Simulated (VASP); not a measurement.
# CaBr2: NMR shieldings

Aim: NMR shielding tensors and field gradients of CaBr2. The cell is of the rutile type, one of the forms listed for this formula, which need not be the common one. The start is a computed cell from the Materials Project.

Program: VASP 6.6.1. Level of theory: LDA; plane waves and PAW (Br, Ca_sv), in the first sound run; inputs show where later runs differ. Results are calculated unless marked as measured.

**1. The starting structure**

It takes space group P4_2/mnm (No. 136, tetragonal). Conventional cell: a = 6.808 Å, b = 6.808 Å, c = 4.380 Å, α = 90.00°, β = 90.00°, γ = 90.00°. Nearest to Br lie 3 Ca at 2.90 to 2.91 Å. Ca has 6 Br at 2.90 to 2.91 Å nearest. Farther neighbours and most contacts between anions are not listed.

Structure file:

```xyz
6
Lattice="6.8081 0.0000 0.0000 0.0000 6.8081 0.0000 0.0000 0.0000 4.3799" Properties=species:S:1:pos:R:3 pbc="T T T"
Br    1.3461    5.4620    2.1899
Br    2.0580    2.0580    0.0000
Br    4.7502    4.7502    0.0000
Br    5.4620    1.3461    2.1899
Ca    3.4041    3.4041    2.1899
Ca    0.0000    0.0000    0.0000
```

**2. Ground state**

The next steps need an insulator, so the gap is checked first.

INCAR

```
SYSTEM = CaBr2
PREC = Accurate
ENCUT = 400
EDIFF = 1E-07
NELM = 100
ISMEAR = 0
SIGMA = 0.01
LREAL = .FALSE.
ALGO = Normal
GGA = CA
NBANDS = 30
LORBIT = 11
LWAVE = .FALSE.
LCHARG = .FALSE.
KPAR = 4
```

POSCAR

```
CaBr2
1.0
    6.8081247400      0.0000000000      0.0000000000
    0.0000000000      6.8081247400      0.0000000000
    0.0000000000      0.0000000000      4.3798669300
Br Ca
4 2
Direct
    0.1977190200      0.8022809800      0.5000000000
    0.3022809800      0.3022809800      0.0000000000
    0.6977190200      0.6977190200      0.0000000000
    0.8022809800      0.1977190200      0.5000000000
    0.5000000000      0.5000000000      0.5000000000
    0.0000000000      0.0000000000      0.0000000000
```

KPOINTS

```
Automatic mesh
0
Gamma
3 3 4
0 0 0
```

The projector-augmented-wave data sets are Br and Ca_sv (PBE family, release 64).

Command:

```
$ mpirun -np 4 vasp_std
```

Output:

```text
[banner, memory and clock lines left out]
running    4 mpi-ranks, on    1 nodes
 distrk:  each k-point on    1 cores,    4 groups
 distr:  one band on    1 cores,    1 groups

 POSCAR found type information on POSCAR BrCa
 POSCAR found :  2 types and       6 ions
|                                                                             |
|               ----> ADVICE to this user running VASP <----                  |
|                                                                             |
|     You enforced a specific xc type in the INCAR file but a different       |
|     [... a line on the potential file left out ...]
|     I HOPE YOU KNOW WHAT YOU ARE DOING!                                     |
|                                                                             |

 LDA part: xc-table for (Slater(with rela. corr.)+CA(PZ))
 , standard interpolation
 POSCAR, INCAR and KPOINTS ok, starting setup
 FFT: planning ... GRIDC
 FFT: planning ... GRID_SOFT
 FFT: planning ... GRID
 WAVECAR not read
 entering main loop
       N       E                     dE             d eps       ncg     rms          rms(c)
DAV:   1     0.373532234341E+03    0.37353E+03   -0.18698E+04   548   0.115E+03
DAV:   2     0.506169852575E+01   -0.36847E+03   -0.35912E+03   698   0.308E+02
DAV:   3    -0.242906363587E+02   -0.29352E+02   -0.29241E+02   780   0.806E+01
DAV:   4    -0.255197800108E+02   -0.12291E+01   -0.12260E+01   880   0.156E+01
DAV:   5    -0.255645119045E+02   -0.44732E-01   -0.44718E-01   788   0.205E+00    0.595E+00
DAV:   6    -0.253167159868E+02    0.24780E+00   -0.55838E-01   658   0.295E+00    0.346E+00
DAV:   7    -0.252817528826E+02    0.34963E-01   -0.30010E-01   738   0.247E+00    0.781E-01
DAV:   8    -0.252809314375E+02    0.82145E-03   -0.32869E-02   738   0.812E-01    0.132E-01
DAV:   9    -0.252813159580E+02   -0.38452E-03   -0.20446E-03   864   0.187E-01    0.720E-02
DAV:  10    -0.252814020568E+02   -0.86099E-04   -0.18033E-04   730   0.631E-02    0.131E-02
DAV:  11    -0.252814038029E+02   -0.17460E-05   -0.14367E-05   856   0.196E-02    0.723E-03
DAV:  12    -0.252814041224E+02   -0.31957E-06   -0.11351E-06   666   0.488E-03    0.262E-03
DAV:  13    -0.252814041790E+02   -0.56595E-07   -0.45609E-07   576   0.324E-03
   1 F= -.25281404E+02 E0= -.25281404E+02  d E =-.101996E-21
```

It took 23 s on 4 MPI ranks of AMD EPYC 7R43, shared host; peak memory 0.7 GiB.

Lines that name or quote the potential files are left out of all logs, and their timing lines are given in words.

OUTCAR, selected parts (step 2):

```text
ion  position               nearest neighbor table
   1  0.198  0.802  0.500-   6 2.90   6 2.90   5 2.91
   2  0.302  0.302  0.000-   5 2.90   5 2.90   6 2.91
   3  0.698  0.698  0.000-   5 2.90   5 2.90   6 2.91
   4  0.802  0.198  0.500-   6 2.90   6 2.90   5 2.91
   5  0.500  0.500  0.500-   2 2.90   3 2.90   2 2.90   3 2.90   1 2.91   4 2.91
   6  0.000  0.000  0.000-   1 2.90   4 2.90   1 2.90   4 2.90   3 2.91   2 2.91

  LATTYP: Found a simple tetragonal cell.
 ALAT       =     6.8081247400
 C/A-ratio  =     0.6433294185

 Subroutine GETGRP returns: Found 16 space group operations
 (whereof  8 operations were pure point group operations)

The static configuration has the point symmetry D_2h.
 The point group associated with its full space group is D_4h.

 Found      9 irreducible k-points:

   k-points           NKPTS =      9   k-points in BZ     NKDIM =      9   number of bands    NBANDS=     30

   dimension x,y,z NGX =    48 NGY =   48 NGZ =   30
   dimension x,y,z NGXF=    96 NGYF=   96 NGZF=   60

   ENCUT  =  400.0 eV  29.40 Ry    5.42 a.u.  11.10 11.10  7.14*2*pi/ulx,y,z

   NELECT =      48.0000    total number of electrons

 k-points in reciprocal lattice and weights: Automatic mesh
   0.00000000  0.00000000  0.00000000       0.028
   0.33333333  0.00000000  0.00000000       0.111
   0.33333333  0.33333333  0.00000000       0.111
   0.00000000  0.00000000  0.25000000       0.056
   0.33333333  0.00000000  0.25000000       0.222
   0.33333333  0.33333333  0.25000000       0.222
   0.00000000  0.00000000  0.50000000       0.028
   0.33333333  0.00000000  0.50000000       0.111
   0.33333333  0.33333333  0.50000000       0.111

 average (electrostatic) potential at core
       1 -64.3970       2 -64.3970       3 -64.3970       4 -64.3970       5 -48.4355
       6 -48.4355

 E-fermi :  -0.6640

 k-point     1 :       0.0000    0.0000    0.0000
  band No.  band energies     occupation
    ...
     20      -2.0219      2.00000
     21      -1.2438      2.00000
     22      -0.9986      2.00000
     23      -0.9986      2.00000
     24      -0.7287      2.00000
     25       3.4317      0.00000
     26       3.4670      0.00000
     27       3.9369      0.00000
     28       4.3870      0.00000
     29       4.4199      0.00000
    ...

 k-point     2 :       0.3333    0.0000    0.0000
  band No.  band energies     occupation
    ...
     20      -1.7838      2.00000
     21      -1.6559      2.00000
     22      -1.4291      2.00000
     23      -1.1100      2.00000
     24      -0.9456      2.00000
     25       3.7319      0.00000
     26       3.8903      0.00000
     27       4.3601      0.00000
     28       4.5701      0.00000
     29       4.6237      0.00000
    ...

 k-point     3 :       0.3333    0.3333    0.0000
  band No.  band energies     occupation
    ...
     20      -1.7282      2.00000
     21      -1.6231      2.00000
     22      -1.5394      2.00000
     23      -1.3269      2.00000
     24      -1.1198      2.00000
     25       3.7290      0.00000
     26       3.9119      0.00000
     27       4.4451      0.00000
     28       4.4618      0.00000
     29       4.6111      0.00000
    ...

  Total       -2.8505604     -2.8505604     -3.2783563      0.0000000      0.0000000      0.0000000
  in kB      -22.4970151    -22.4970151    -25.8732394      0.0000000      0.0000000      0.0000000
  external PRESSURE =     -23.6224232 kB  Pullay stress =       0.0000000 kB

  energy-cutoff  :      400.00
  volume of cell :      203.01
      direct lattice vectors                 reciprocal lattice vectors
     6.808124740  0.000000000  0.000000000     0.146883325  0.000000000  0.000000000
     0.000000000  6.808124740  0.000000000     0.000000000  0.146883325  0.000000000
     0.000000000  0.000000000  4.379866930     0.000000000  0.000000000  0.228317439

 POSITION                                       TOTAL-FORCE (eV/Angst)
 -----------------------------------------------------------------------------------
      1.34610      5.46203      2.18993        -0.051673      0.051673      0.000000
      2.05797      2.05797      0.00000         0.051673      0.051673      0.000000
      4.75016      4.75016      0.00000        -0.051673     -0.051673     -0.000000
      5.46203      1.34610      2.18993         0.051673     -0.051673     -0.000000
      3.40406      3.40406      2.18993         0.000000      0.000000      0.000000
      0.00000      0.00000      0.00000         0.000000      0.000000      0.000000
 -----------------------------------------------------------------------------------
    total drift:                                0.000000     -0.000000      0.000000

  FREE ENERGIE OF THE ION-ELECTRON SYSTEM (eV)
  ---------------------------------------------------
  free  energy   TOTEN  =       -25.2814041790 eV

  energy  without entropy=      -25.2814041790  energy(sigma->0) =      -25.28140418

 total charge
# of ion       s       p       d       tot
------------------------------------------
    1        1.593   3.267   0.004   4.864
    2        1.593   3.267   0.004   4.864
    3        1.593   3.267   0.004   4.864
    4        1.593   3.267   0.004   4.864
    5        2.027   5.840   0.216   8.083
    6        2.027   5.840   0.216   8.083
--------------------------------------------------
tot         10.427  24.747   0.447  35.620

[... 3 further parts left out ...]
```

The gap is read on the k-mesh alone, so it is an upper bound where the band edges lie off the mesh. The PAW data sets were made with PBE, though LDA sets exist; this is a small mismatch.

A gap read on the k-mesh alone can miss the band edges.

This step gave:

* free energy (TOTEN): -25.28 eV
* Fermi energy: -0.664 eV
* pressure: -2.362 GPa
* gap on the k-mesh: 4.160 eV
* least direct gap on the k-mesh: 4.160 eV

The cell has a gap of 4.16 eV on this mesh and a pressure of -2.4 GPa, which holds the misfit of the given cell and coordinates with this functional, and any error of cutoff, mesh and data sets. Spin-orbit coupling is left out, which can shift or reorder these edges. Forces of up to 0.073 eV/Å remain in these settings, with PBE data sets under LDA.

[end of part 1 of 3]

[Lines on the potential files, build, host, timing and source positions are cut from VASP's logs without a mark.]

[Logs are printed without paths, hosts, clocks, repeated set-up lines and the standing remarks that a program may print on its own settings, such as how far it seeks lower states.]

[Hosts, paths, dates, database ids (printed as entryN), source tags and the programs' standing remarks are cut or masked in the printed files.]
